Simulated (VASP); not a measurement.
# LaP (Fm-3m) in VASP: elastic constants with PBEsol

Aim: the elastic constants of LaP with PBEsol.

Program: VASP 6.6.1. These are calculated values, not measurements. Logs are shortened: lines on timing, memory, paths and dates and some standing lists are left out, and cuts for length are marked.

### 1 The cell of the first run

Symmetry: Fm-3m, No. 225, cubic system. The conventional cell has a = 5.977 Å, b = 5.977 Å, c = 5.977 Å, α = 90.00°, β = 90.00°, γ = 90.00°. Within 3.9 Å of La (site symmetry m-3m) lie 6 P at 2.99 Å. P (site symmetry m-3m) has 6 La at 2.99 Å within 3.9 Å.

### 2 Elastic constants, PBEsol

Contents of INCAR:

```
ALGO = Normal ; EDIFF = 1E-8
ENCUT = 600 ; GGA = PS
IBRION = 6 ; ISIF = 3
ISMEAR = -1 ; LASPH = T
LCHARG = F ; LREAL = F
LWAVE = F ; NELM = 100
NFREE = 2 ; NSW = 1
POTIM = 0.015 ; PREC = Accurate
SIGMA = 0.15
```

Contents of KPOINTS:

```
k-points
0
Gamma
  12 12 12
```

Contents of POSCAR:

```
LaP
1.0
    0.0000000000      2.9884255223      2.9884255223
    2.9884255223      0.0000000000      2.9884255223
    2.9884255223      2.9884255223      0.0000000000
La P
1 1
Direct
    0.0000000000      0.0000000000      0.0000000000
    0.5000000000      0.5000000000      0.5000000000
```

Potentials or basis: VASP PAW PBE potentials, release 64 (La, P).

On the command line:

```console
> cat potpaw_PBE.64/La/POTCAR potpaw_PBE.64/P/POTCAR > POTCAR
> mpirun -np 1 vasp_std > vasp.out
```

OUTCAR:

```text
EDIFF = 1E-8
   ENCUT = 600
   GGA = PS
   IBRION = 6
   ISIF = 3
   ISMEAR = -1
   LASPH = T
   LREAL = F
   NELM = 100
   NFREE = 2
   NSW = 1
   POTIM = 0.015
   PREC = Accurate

 ion  position               nearest neighbor table
   1  0.000  0.000  0.000-   2 2.99   2 2.99   2 2.99   2 2.99   2 2.99   2 2.99
   2  0.500  0.500  0.500-   1 2.99   1 2.99   1 2.99   1 2.99   1 2.99   1 2.99

  LATTYP: Found a face centered cubic cell.
 ALAT       =     5.9768510446

  Lattice vectors:

 A1 = (   0.0000000000,   2.9884255223,   2.9884255223)
 A2 = (   2.9884255223,   0.0000000000,   2.9884255223)
 A3 = (   2.9884255223,   2.9884255223,   0.0000000000)

Analysis of symmetry for initial positions (statically):
=====================================================================
 Subroutine PRICEL returns:
 Original cell was already a primitive cell.

 Routine SETGRP: Setting up the symmetry group for a
 face centered cubic supercell.

 Subroutine GETGRP returns: Found 48 space group operations
 (whereof 48 operations were pure point group operations)
 out of a pool of 48 trial point group operations.

The static configuration has the point symmetry O_h .

Analysis of symmetry for dynamics (positions and initial velocities):
=====================================================================
 Subroutine PRICEL returns:
 Original cell was already a primitive cell.

 Routine SETGRP: Setting up the symmetry group for a
 face centered cubic supercell.

 Subroutine GETGRP returns: Found 48 space group operations
 (whereof 48 operations were pure point group operations)
 out of a pool of 48 trial point group operations.

The dynamic configuration has the point symmetry O_h .

 Subroutine INISYM returns: Found 48 space group operations
 (whereof 48 operations are pure point group operations),
 and found     1 'primitive' translations

----------------------------------------------------------------------------------------

                                     Primitive cell

  volume of cell :      53.3774

  direct lattice vectors                    reciprocal lattice vectors
     0.000000000  2.988425522  2.988425522    -0.167312184  0.167312184  0.167312184
     2.988425522  0.000000000  2.988425522     0.167312184 -0.167312184  0.167312184
     2.988425522  2.988425522  0.000000000     0.167312184  0.167312184 -0.167312184

  length of vectors
     4.226271904  4.226271904  4.226271904     0.289793203  0.289793203  0.289793203

  position of ions in fractional coordinates (direct lattice)
     0.000000000  0.000000000  0.000000000
     0.500000000  0.500000000  0.500000000

  ion indices of the primitive-cell ions
   primitive index   ion index
                 1           1
                 2           2

----------------------------------------------------------------------------------------

 KPOINTS: k-points

Automatic generation of k-mesh.
 Grid dimensions read from file:
 generate k-points for:   12   12   12

 Generating k-lattice:

  Cartesian coordinates                     Fractional coordinates (reciprocal lattice)
    -0.013942682  0.013942682  0.013942682     0.083333333  0.000000000  0.000000000
     0.013942682 -0.013942682  0.013942682     0.000000000  0.083333333  0.000000000
     0.013942682  0.013942682 -0.013942682     0.000000000  0.000000000  0.083333333

  Length of vectors
     0.024149434  0.024149434  0.024149434

  Shift w.r.t. Gamma in fractional coordinates (k-lattice)
     0.000000000  0.000000000  0.000000000

 Subroutine IBZKPT returns following result:
 ===========================================

 Found     72 irreducible k-points:

 Following reciprocal coordinates:
            Coordinates               Weight
  0.000000  0.000000  0.000000      1.000000
  0.083333  0.000000  0.000000      8.000000
  0.166667  0.000000  0.000000      8.000000
  0.250000  0.000000  0.000000      8.000000
  0.333333  0.000000  0.000000      8.000000
  0.416667  0.000000  0.000000      8.000000
[... 16 lines left out ...]
  0.500000  0.166667  0.000000     24.000000
 -0.416667  0.166667  0.000000     24.000000
 [... further k-points ...]
   k-points           NKPTS =     72   k-points in BZ     NKDIM =     72   number of bands    NBANDS=     12
   number of dos      NEDOS =    301   number of ions     NIONS =      2
   total plane-waves  NPLWV =  46656
   dimension x,y,z NGX =    36 NGY =   36 NGZ =   36
   dimension x,y,z NGXF=    72 NGYF=   72 NGZF=   72
   ions per type =               1   1
   NGX,Y,Z   is equivalent  to a cutoff of  14.16, 14.16, 14.16 a.u.
[... 34 lines left out ...]
  Thomas-Fermi vector in A             =   2.231953
   LORBIT       =      0    0 simple, 1 ext, 2 COOP (PROOUT), +10 PAW based schemes
   GGA     = PS    functional components
   LHFCALC =     F    Hartree Fock is set to
   AEXX    =    0.0000 exact exchange contribution
   IVDW    =     0    specifies the selected vdW correction
   LEPSILON=     F    determine dielectric tensor
   LRPA    =     F    only Hartree local field effects (RPA)
 finite differences with symmetry
 non-spin polarized calculation
  energy-cutoff  :      600.00
  volume of cell :       53.38
 maximum number of plane-waves:      1812
 NGX is ok and might be reduce to    36
   NGX = 17   NGY = 17   NGZ = 17

--------------------------------------- Ionic step        1  -------------------------------------------

 number of electron      16.0000000 magnetization

 Free energy of the ion-electron system (eV)
  ---------------------------------------------------
  ext. energy  EPLUGINS =         0.00000000
  ---------------------------------------------------
  free energy    TOTEN  =       -14.23845686 eV

  energy without entropy =      -14.21059198  energy(sigma->0) =      -14.22452442

------------------------ aborting loop because EDIFF is reached ----------------------------------------

  FORCE on cell =-STRESS in cart. coord.  units (eV):
  Direction    XX          YY          ZZ          XY          YZ          ZX
  --------------------------------------------------------------------------------------
  -------------------------------------------------------------------------------------
  Total       -0.0160730     -0.0160730     -0.0160730      0.0000000     -0.0000000      0.0000000
  in kB       -0.4824467     -0.4824467     -0.4824467      0.0000000     -0.0000000      0.0000000
  external PRESSURE =      -0.4824467 kB  Pullay stress =       0.0000000 kB
[... 89 lines left out ...]
  FREE ENERGIE OF THE ION-ELECTRON SYSTEM (eV)
  ---------------------------------------------------
  free  energy   TOTEN  =       -14.2315825537 eV

  energy  without entropy=      -14.2030779587  energy(sigma->0) =      -14.21733026

 E-fermi :   6.8542     XC(G=0): -10.0191

 val. band max:        6.8146773679   @ k =   0.3333   0.3333   0.0000
 cond. band min:       6.8736563105   @ k =   0.0000   0.0000   0.0000
 fundamental gap:      0.0589789426
 Fermi energy:         6.8541910982

 k-point     1 :       0.0000    0.0000    0.0000
  band No.  band energies     occupation
      1     -24.8470      2.00000
      2      -8.3767      2.00000
      3      -8.3653      2.00000
      4      -8.3653      2.00000
      5      -2.5287      2.00000
      6       6.8126      1.13788
      7       6.8126      1.13788
      8       6.8737      0.93521
      9       8.4057      0.00006
     10       8.4057      0.00006
     11       8.5400      0.00003
     12       9.3447      0.00000
[... 333 lines left out ...]
      1     -24.7808      2.00000
      2      -9.0919      2.00000
      3      -8.5576      2.00000
      4      -8.4602      2.00000
      5      -1.1709      2.00000
      6       3.9754      2.00000
      7       5.1291      1.99998
      8       5.3517      1.99991
      9       9.2416      0.00000
     10       9.5668      0.00000
     11       9.6811      0.00000
     12      10.0127      0.00000

 [... further k-points ...]

[... ionic steps 4 to 14 ...]

--------------------------------------- Ionic step       15  -------------------------------------------

 number of electron      16.0000000 magnetization

------------------------ aborting loop because EDIFF is reached ----------------------------------------
[... 67 lines left out ...]
--------------------------------------- Ionic step       17  -------------------------------------------

 number of electron      16.0000000 magnetization

 Free energy of the ion-electron system (eV)
  ---------------------------------------------------
  ext. energy  EPLUGINS =         0.00000000
  ---------------------------------------------------
  free energy    TOTEN  =       -14.23811557 eV

  energy without entropy =      -14.21031993  energy(sigma->0) =      -14.22421775

 E-fermi :   6.7162     XC(G=0):  -9.9546

 val. band max:        6.7012963170   @ k =   0.3333   0.3333   0.0000
 cond. band min:       6.8500306971   @ k =   0.0000   0.5000   0.4167
 fundamental gap:      0.1487343801
 Fermi energy:         6.7161795740

 k-point     1 :       0.0000    0.0000    0.0000
  band No.  band energies     occupation
      1     -25.0456      2.00000
      2      -8.5686      2.00000
      3      -8.5684      2.00000
      4      -8.5684      2.00000
      5      -2.6385      2.00000
      6       6.6876      1.09486
      7       6.6876      1.09486
      8       6.6878      1.09440
      9       8.3122      0.00005
     10       8.3131      0.00005
     11       8.3131      0.00005
     12       9.2176      0.00000
[... 374 lines left out ...]
  FREE ENERGIE OF THE ION-ELECTRON SYSTEM (eV)
  ---------------------------------------------------
  free  energy   TOTEN  =       -14.2381155747 eV

  energy  without entropy=      -14.2103199320  energy(sigma->0) =      -14.22421775

 INTERNAL STRAIN TENSORS FROM STRAINED CELLS
 ============================================

 INTERNAL STRAIN TENSOR FOR ION    1 for displacements in x,y,z  (eV/Angst):
          X           Y           Z          XY          YZ          ZX
  --------------------------------------------------------------------------------
  x     0.00000     0.00000     0.00000    -0.00000     0.00000     0.00000
  y     0.00000     0.00000    -0.00000    -0.00000    -0.00000     0.00000
  z    -0.00000     0.00000    -0.00000     0.00000     0.00000     0.00000

 INTERNAL STRAIN TENSORS FROM DISPLACED ATOMS
 ============================================

 INTERNAL STRAIN TENSOR FOR ION    1 for displacements in x,y,z  (eV/Angst):
          X           Y           Z          XY          YZ          ZX
  --------------------------------------------------------------------------------
  x     0.00000     0.00000     0.00000     0.00000     0.00000     0.00000
  y     0.00000     0.00000     0.00000     0.00000     0.00000     0.00000
  z     0.00000     0.00000     0.00000     0.00000     0.00000     0.00000

 INTERNAL STRAIN TENSOR FOR ION    2 for displacements in x,y,z  (eV/Angst):
          X           Y           Z          XY          YZ          ZX
  --------------------------------------------------------------------------------
  x     0.00000     0.00000     0.00000     0.00000     0.00000     0.00000
  y     0.00000     0.00000     0.00000     0.00000     0.00000     0.00000
  z     0.00000     0.00000     0.00000     0.00000     0.00000     0.00000

 Eigenvectors and eigenvalues of the dynamical matrix
 ----------------------------------------------------

   1 f  =    5.414752 THz    34.021893 2PiTHz  180.616701 cm-1    22.393607 meV
             X         Y         Z           dx          dy          dz
      0.000000  0.000000  0.000000     0.000000    0.428109    0.000000
      2.988426  2.988426  2.988426     0.000000   -0.903727    0.000000
[... 21 lines left out ...]
   6 f/i=    0.006601 THz     0.041474 2PiTHz    0.220181 cm-1     0.027299 meV
             X         Y         Z           dx          dy          dz
      0.000000  0.000000  0.000000     0.000000    0.000000    0.903727
      2.988426  2.988426  2.988426     0.000000    0.000000    0.428109

--------------------------------------------------------------------------------------------------------

 ELASTIC MODULI CONTR FROM IONIC RELAXATION (kBar)
 Direction    XX          YY          ZZ          XY          YZ          ZX
 --------------------------------------------------------------------------------
 XX           0.0000      0.0000      0.0000      0.0000      0.0000      0.0000
 YY           0.0000      0.0000      0.0000      0.0000      0.0000      0.0000
 ZZ           0.0000      0.0000      0.0000      0.0000      0.0000      0.0000
 XY           0.0000      0.0000      0.0000      0.0000      0.0000      0.0000
 YZ           0.0000      0.0000      0.0000      0.0000      0.0000      0.0000
 ZX           0.0000      0.0000      0.0000      0.0000      0.0000      0.0000
 --------------------------------------------------------------------------------

 TOTAL ELASTIC MODULI (kBar)
 Direction    XX          YY          ZZ          XY          YZ          ZX
 --------------------------------------------------------------------------------
 XX        1798.8508    269.4059    269.4059      0.0000      0.0000      0.0000
 YY         269.4059   1798.8508    269.4059     -0.0000      0.0000     -0.0000
 ZZ         269.4059    269.4059   1798.8508      0.0000     -0.0000      0.0000
 XY           0.0000     -0.0000      0.0000    320.1531      0.0000      0.0000
 YZ           0.0000      0.0000     -0.0000      0.0000    320.1531      0.0000
 ZX           0.0000     -0.0000      0.0000      0.0000      0.0000    320.1531
 --------------------------------------------------------------------------------
```

Run time: 26 min. Hardware: 1 thread of Intel Xeon 6975P-C (Granite Rapids), shared host; peak memory 0.82 GiB.

What came out:

```yaml
Elastic_constants_C11_C12_C44: 180, 27, 32 GPa
Voigt_bulk_modulus: 78 GPa
Highest_phonon_frequency_at_Γ: 181 cm⁻¹
```

Phonon frequencies in cm⁻¹ (negative: imaginary):
| q point | frequencies |
| --- | --- |
| (0.000, 0.000, 0.000) | 0 0 0 181 181 181 |

Elastic tensor in Voigt notation (GPa, in the Cartesian axes of the cell as first typed):
```
180  27  27   0   0   0
 27 180  27   0   0   0
 27  27 180   0   0   0
  0   0   0  32   0   0
  0   0   0   0  32   0
  0   0   0   0   0  32
```

Clamped-ion elastic tensor (GPa):
```
180  27  27   0   0   0
 27 180  27   0   0   0
 27  27 180   0   0   0
  0   0   0  32   0   0
  0   0   0   0  32   0
  0   0   0   0   0  32
```

Caveat: the PAW data sets were made with another functional, which shifts forces and pressure a little; spin-orbit coupling is left out, which moves the levels of the heavy elements.
